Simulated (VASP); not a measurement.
# NiPtF6 (R-3) in VASP: single point with r2SCAN

Aim: the single point of NiPtF6 with r2SCAN.

Everything below comes from runs of VASP 6.6.1. Logs are shortened: lines on timing, memory, paths and dates and some standing lists are left out, and cuts for length are marked.

**1. The cell of the first run**

It takes space group R-3 (No. 148, trigonal). The conventional cell has a = 4.885 Å, b = 4.885 Å, c = 13.554 Å, α = 90.00°, β = 90.00°, γ = 120.00°. Ni (site symmetry -3) has 6 F at 1.94 Å within 2.6 Å. F (site symmetry 1) has 1 Pt at 1.88 Å and 1 Ni at 1.94 Å within 2.5 Å. Within 2.5 Å of Pt (site symmetry -3) lie 6 F at 1.88 Å.

**2. Single point, r2SCAN**

POSCAR reads:

```
NiPtF6
1.0
    2.4423683100      1.4101035700      4.5181336700
   -2.4423683100      1.4101035700      4.5181336700
    0.0000000000     -2.8202071500      4.5181336700
Ni F Pt
1 6 1
Direct
    0.5000000000      0.5000000000      0.5000000000
    0.2420000000      0.6270000000      0.8820000000
    0.8820000000      0.2420000000      0.6270000000
    0.6270000000      0.8820000000      0.2420000000
    0.7580000000      0.3730000000      0.1180000000
    0.1180000000      0.7580000000      0.3730000000
    0.3730000000      0.1180000000      0.7580000000
    0.0000000000      0.0000000000      0.0000000000
```

INCAR.step1 reads:

```
  PREC = Accurate
  ENCUT = 520
  ISMEAR = 1
  SIGMA = 0.0437
  LREAL = False
  LASPH = True
  NELM = 80
  NBANDS = 41
  GGA = PE
  ALGO = Normal
  EDIFF = 1E-4
  LWAVE = True
  LCHARG = False
```

INCAR.step2 reads:

```
  PREC = Accurate
  ENCUT = 520
  EDIFF = 1E-6
  ISMEAR = 1
  SIGMA = 0.0437
  LREAL = False
  LASPH = True
  NELM = 80
  ALGO = Normal
  ISIF = 2
  LWAVE = False
  LCHARG = False
  METAGGA = R2SCAN
  LMIXTAU = True
  NBANDS = 41
  ISTART = 1
```

KPOINTS reads:

```
regular mesh
0
Gamma
  5 5 5
```

Potentials or basis: VASP PAW PBE potentials, release 64 (Ni, F, Pt).

Launch:

```console
$ cat potpaw_PBE.64/Ni/POTCAR potpaw_PBE.64/F/POTCAR potpaw_PBE.64/Pt/POTCAR > POTCAR
$ cp INCAR.step1 INCAR
$ mpirun -np 1 vasp_std > vasp.out
$ cp INCAR.step2 INCAR
$ mpirun -np 1 vasp_std > vasp.out
```

OUTCAR:

```text
PREC = Accurate
   ENCUT = 520
   EDIFF = 1E-6
   ISMEAR = 1
   LREAL = False
   LASPH = True
   NELM = 80
   ISIF = 2
   METAGGA = R2SCAN
   ISTART = 1

 ion  position               nearest neighbor table
   1  0.500  0.500  0.500-   3 1.94   6 1.94   5 1.94   2 1.94   4 1.94   7 1.94
   2  0.242  0.627  0.882-   8 1.88   1 1.94
   3  0.882  0.242  0.627-   8 1.88   1 1.94
   4  0.627  0.882  0.242-   8 1.88   1 1.94
   5  0.758  0.373  0.118-   8 1.88   1 1.94
   6  0.118  0.758  0.373-   8 1.88   1 1.94
   7  0.373  0.118  0.758-   8 1.88   1 1.94
   8  0.000  0.000  0.000-   2 1.88   5 1.88   3 1.88   6 1.88   4 1.88   7 1.88

  LATTYP: Found a trigonal (rhomboedric) cell.
 ALAT       =     5.3260761260
 COS(alpha) =     0.5794300940

  Lattice vectors:

 A1 = (   2.4423683100,   1.4101035700,   4.5181336700)
 A2 = (  -2.4423683100,   1.4101035700,   4.5181336700)
 A3 = (   0.0000000000,  -2.8202071500,   4.5181336700)

Analysis of symmetry for initial positions (statically):
=====================================================================
 Subroutine PRICEL returns:
 Original cell was already a primitive cell.

 Routine SETGRP: Setting up the symmetry group for a
 trigonal (rhombohedral) supercell.

 Subroutine GETGRP returns: Found  6 space group operations
 (whereof  6 operations were pure point group operations)
 out of a pool of 12 trial point group operations.

The static configuration has the point symmetry S_6 .

Analysis of symmetry for dynamics (positions and initial velocities):
=====================================================================
 Subroutine PRICEL returns:
 Original cell was already a primitive cell.

 Routine SETGRP: Setting up the symmetry group for a
 trigonal (rhombohedral) supercell.

 Subroutine GETGRP returns: Found  6 space group operations
 (whereof  6 operations were pure point group operations)
 out of a pool of 12 trial point group operations.

The dynamic configuration has the point symmetry S_6 .

 Subroutine INISYM returns: Found  6 space group operations
 (whereof  6 operations are pure point group operations),
 and found     1 'primitive' translations

[... 103 lines left out ...]
   NELM   =     80;   NELMIN=  2; NELMDL=  0     # of ELM steps
   EDIFF  = 0.1E-05   stopping-criterion for ELM
   LREAL  =      F    real-space projection
   EDIFFG = 0.1E-04   stopping-criterion for IOM
   NSW    =      0    number of steps for IOM
   IBRION =     -1    ionic relax: 0-MD 1-quasi-New 2-CG
   NFREE  =      0    steps in history (QN), initial steepest desc. (CG)
   ISIF   =      2    stress and relaxation
   ISYM   =      2    0-nonsym 1-usesym 2-fastsym
   POTIM  = 0.5000    time-step for ionic-motion
   TEBEG  =    0.0;   TEEND  =   0.0 temperature during run
   PSTRESS=    0.0 pullay stress
   NELECT =      62.0000    total number of electrons
   NUPDOWN=      -1.0000    fix difference up-down
   EMIN   =  10.00;   EMAX   =-10.00  energy-range for DOS
   EFERMI =   0.00;   METHOD = LEGACY
   ISMEAR =     1;   SIGMA  =   0.04  broadening in eV -4-tet -1-fermi 0-gaus
   EFERMI_NEDOS =   21; number of points for ismear=-14 and -15
   IALGO  =     38    algorithm
   IMIX   =      4    mixing-type and parameters
     AMIX     =   0.40;   BMIX     =  1.00
     AMIX_MAG =   1.60;   BMIX_MAG =  1.00
  volume/ion in A,a.u.               =      11.67        78.76
  Fermi-wavevector in a.u.,A,eV,Ry     =   1.428284  2.699065 27.755818  2.039995
  Thomas-Fermi vector in A             =   2.548362
   LORBIT       =      0    0 simple, 1 ext, 2 COOP (PROOUT), +10 PAW based schemes
   METAGGA = R2SCAN    functional components
   LHFCALC =     F    Hartree Fock is set to
   AEXX    =    0.0000 exact exchange contribution
   IVDW    =     0    specifies the selected vdW correction
   LEPSILON=     F    determine dielectric tensor
   LRPA    =     F    only Hartree local field effects (RPA)
 non-spin polarized calculation
 Methfessel and Paxton  Order N= 1 SIGMA  =   0.04
  energy-cutoff  :      520.00
  volume of cell :       93.36
 maximum number of plane-waves:      2528
   NGX = 19   NGY = 19   NGZ = 19

 number of electron      61.9999984 magnetization

 Free energy of the ion-electron system (eV)
  ---------------------------------------------------
  ext. energy  EPLUGINS =         0.00000000
  ---------------------------------------------------
  free energy    TOTEN  =       -94.00365369 eV

  energy without entropy =      -94.00367017  energy(sigma->0) =      -94.00365918

 E-fermi :   2.2438     XC(G=0): -10.8261

 val. band max:        2.2418288607   @ k =  -0.4000   0.2000  -0.0000
 cond. band min:       2.2443835382   @ k =   0.2000   0.2000   0.0000
 fundamental gap:      0.0025546774
 Fermi energy:         2.2437571309

 k-point     1 :       0.0000    0.0000    0.0000
  band No.  band energies     occupation
      1     -23.8711      2.00000
      2     -23.1596      2.00000
      3     -23.1596      2.00000
      4     -22.9281      2.00000
      5     -22.8011      2.00000
      6     -22.8011      2.00000
[... 1001 lines left out ...]
     40      16.2710      0.00000
     41      16.3816      0.00000

------------------------ aborting loop because EDIFF is reached ----------------------------------------

  FORCE on cell =-STRESS in cart. coord.  units (eV):
  Direction    XX          YY          ZZ          XY          YZ          ZX
  --------------------------------------------------------------------------------------
  -------------------------------------------------------------------------------------
  Total        9.1369516      9.1369720      9.4580952      0.0000488     -0.0000000      0.0000000
  in kB      156.7976005    156.7979502    162.3086885      0.0008381     -0.0000001      0.0000000
  external PRESSURE =     158.6347464 kB  Pullay stress =       0.0000000 kB

 VOLUME and BASIS-vectors are now :
 -----------------------------------------------------------------------------
  energy-cutoff  :      520.00
  volume of cell :       93.36
      direct lattice vectors                 reciprocal lattice vectors
     2.442368310  1.410103570  4.518133670     0.204719328  0.118194628  0.073776776
    -2.442368310  1.410103570  4.518133670    -0.204719328  0.118194628  0.073776776
     0.000000000 -2.820207150  4.518133670     0.000000000 -0.236389255  0.073776775

 POSITION                                       TOTAL-FORCE (eV/Angst)
 -----------------------------------------------------------------------------------
      0.00000     -0.00000      6.77720         0.000000      0.000000      0.000000
     -0.94031     -1.26204      7.91125         1.928323      0.102458     -1.306861
      1.56312     -0.18331      7.91125        -1.052892      1.618749     -1.306861
     -0.62280      1.44536      7.91125        -0.875430     -1.721207     -1.306861
      0.94031      1.26204      5.64315        -1.928323     -0.102458      1.306861
     -1.56312      0.18331      5.64315         1.052892     -1.618749      1.306861
      0.62280     -1.44536      5.64315         0.875430      1.721207      1.306861
      0.00000      0.00000      0.00000         0.000000      0.000000      0.000000
 -----------------------------------------------------------------------------------
    total drift:                                0.000000     -0.000000      0.000000

  FREE ENERGIE OF THE ION-ELECTRON SYSTEM (eV)
  ---------------------------------------------------
  free  energy   TOTEN  =       -94.0036536913 eV

  energy  without entropy=      -94.0036701666  energy(sigma->0) =      -94.00365918
```

Wall time 13 min (1 thread of Intel Xeon 8259CL, shared host); peak memory 0.31 GiB.

What came out:

```
Free energy            : -94.0037 eV
Pressure               : 15.9 GPa
Largest force          : 2.332 eV/Å
Band gap on the k mesh : zero (bands 31 and 32 overlap by 0.19 eV)
```

Forces in eV/Å, atoms in the order of the input:
```
Ni   0.000  0.000  0.000
F    1.928  0.102 -1.307
F   -1.053  1.619 -1.307
F   -0.875 -1.721 -1.307
F   -1.928 -0.102  1.307
F    1.053 -1.619  1.307
F    0.875  1.721  1.307
Pt   0.000  0.000  0.000
```

Caveat: the cell stands under pressure; the PAW data sets were made with another functional, which shifts forces and pressure a little; spin-orbit coupling is left out, which moves the levels of the heavy elements; the run has no spin polarisation; semilocal functionals often make such compounds metallic where correlation or magnetic order opens a gap, which also shifts bond lengths.
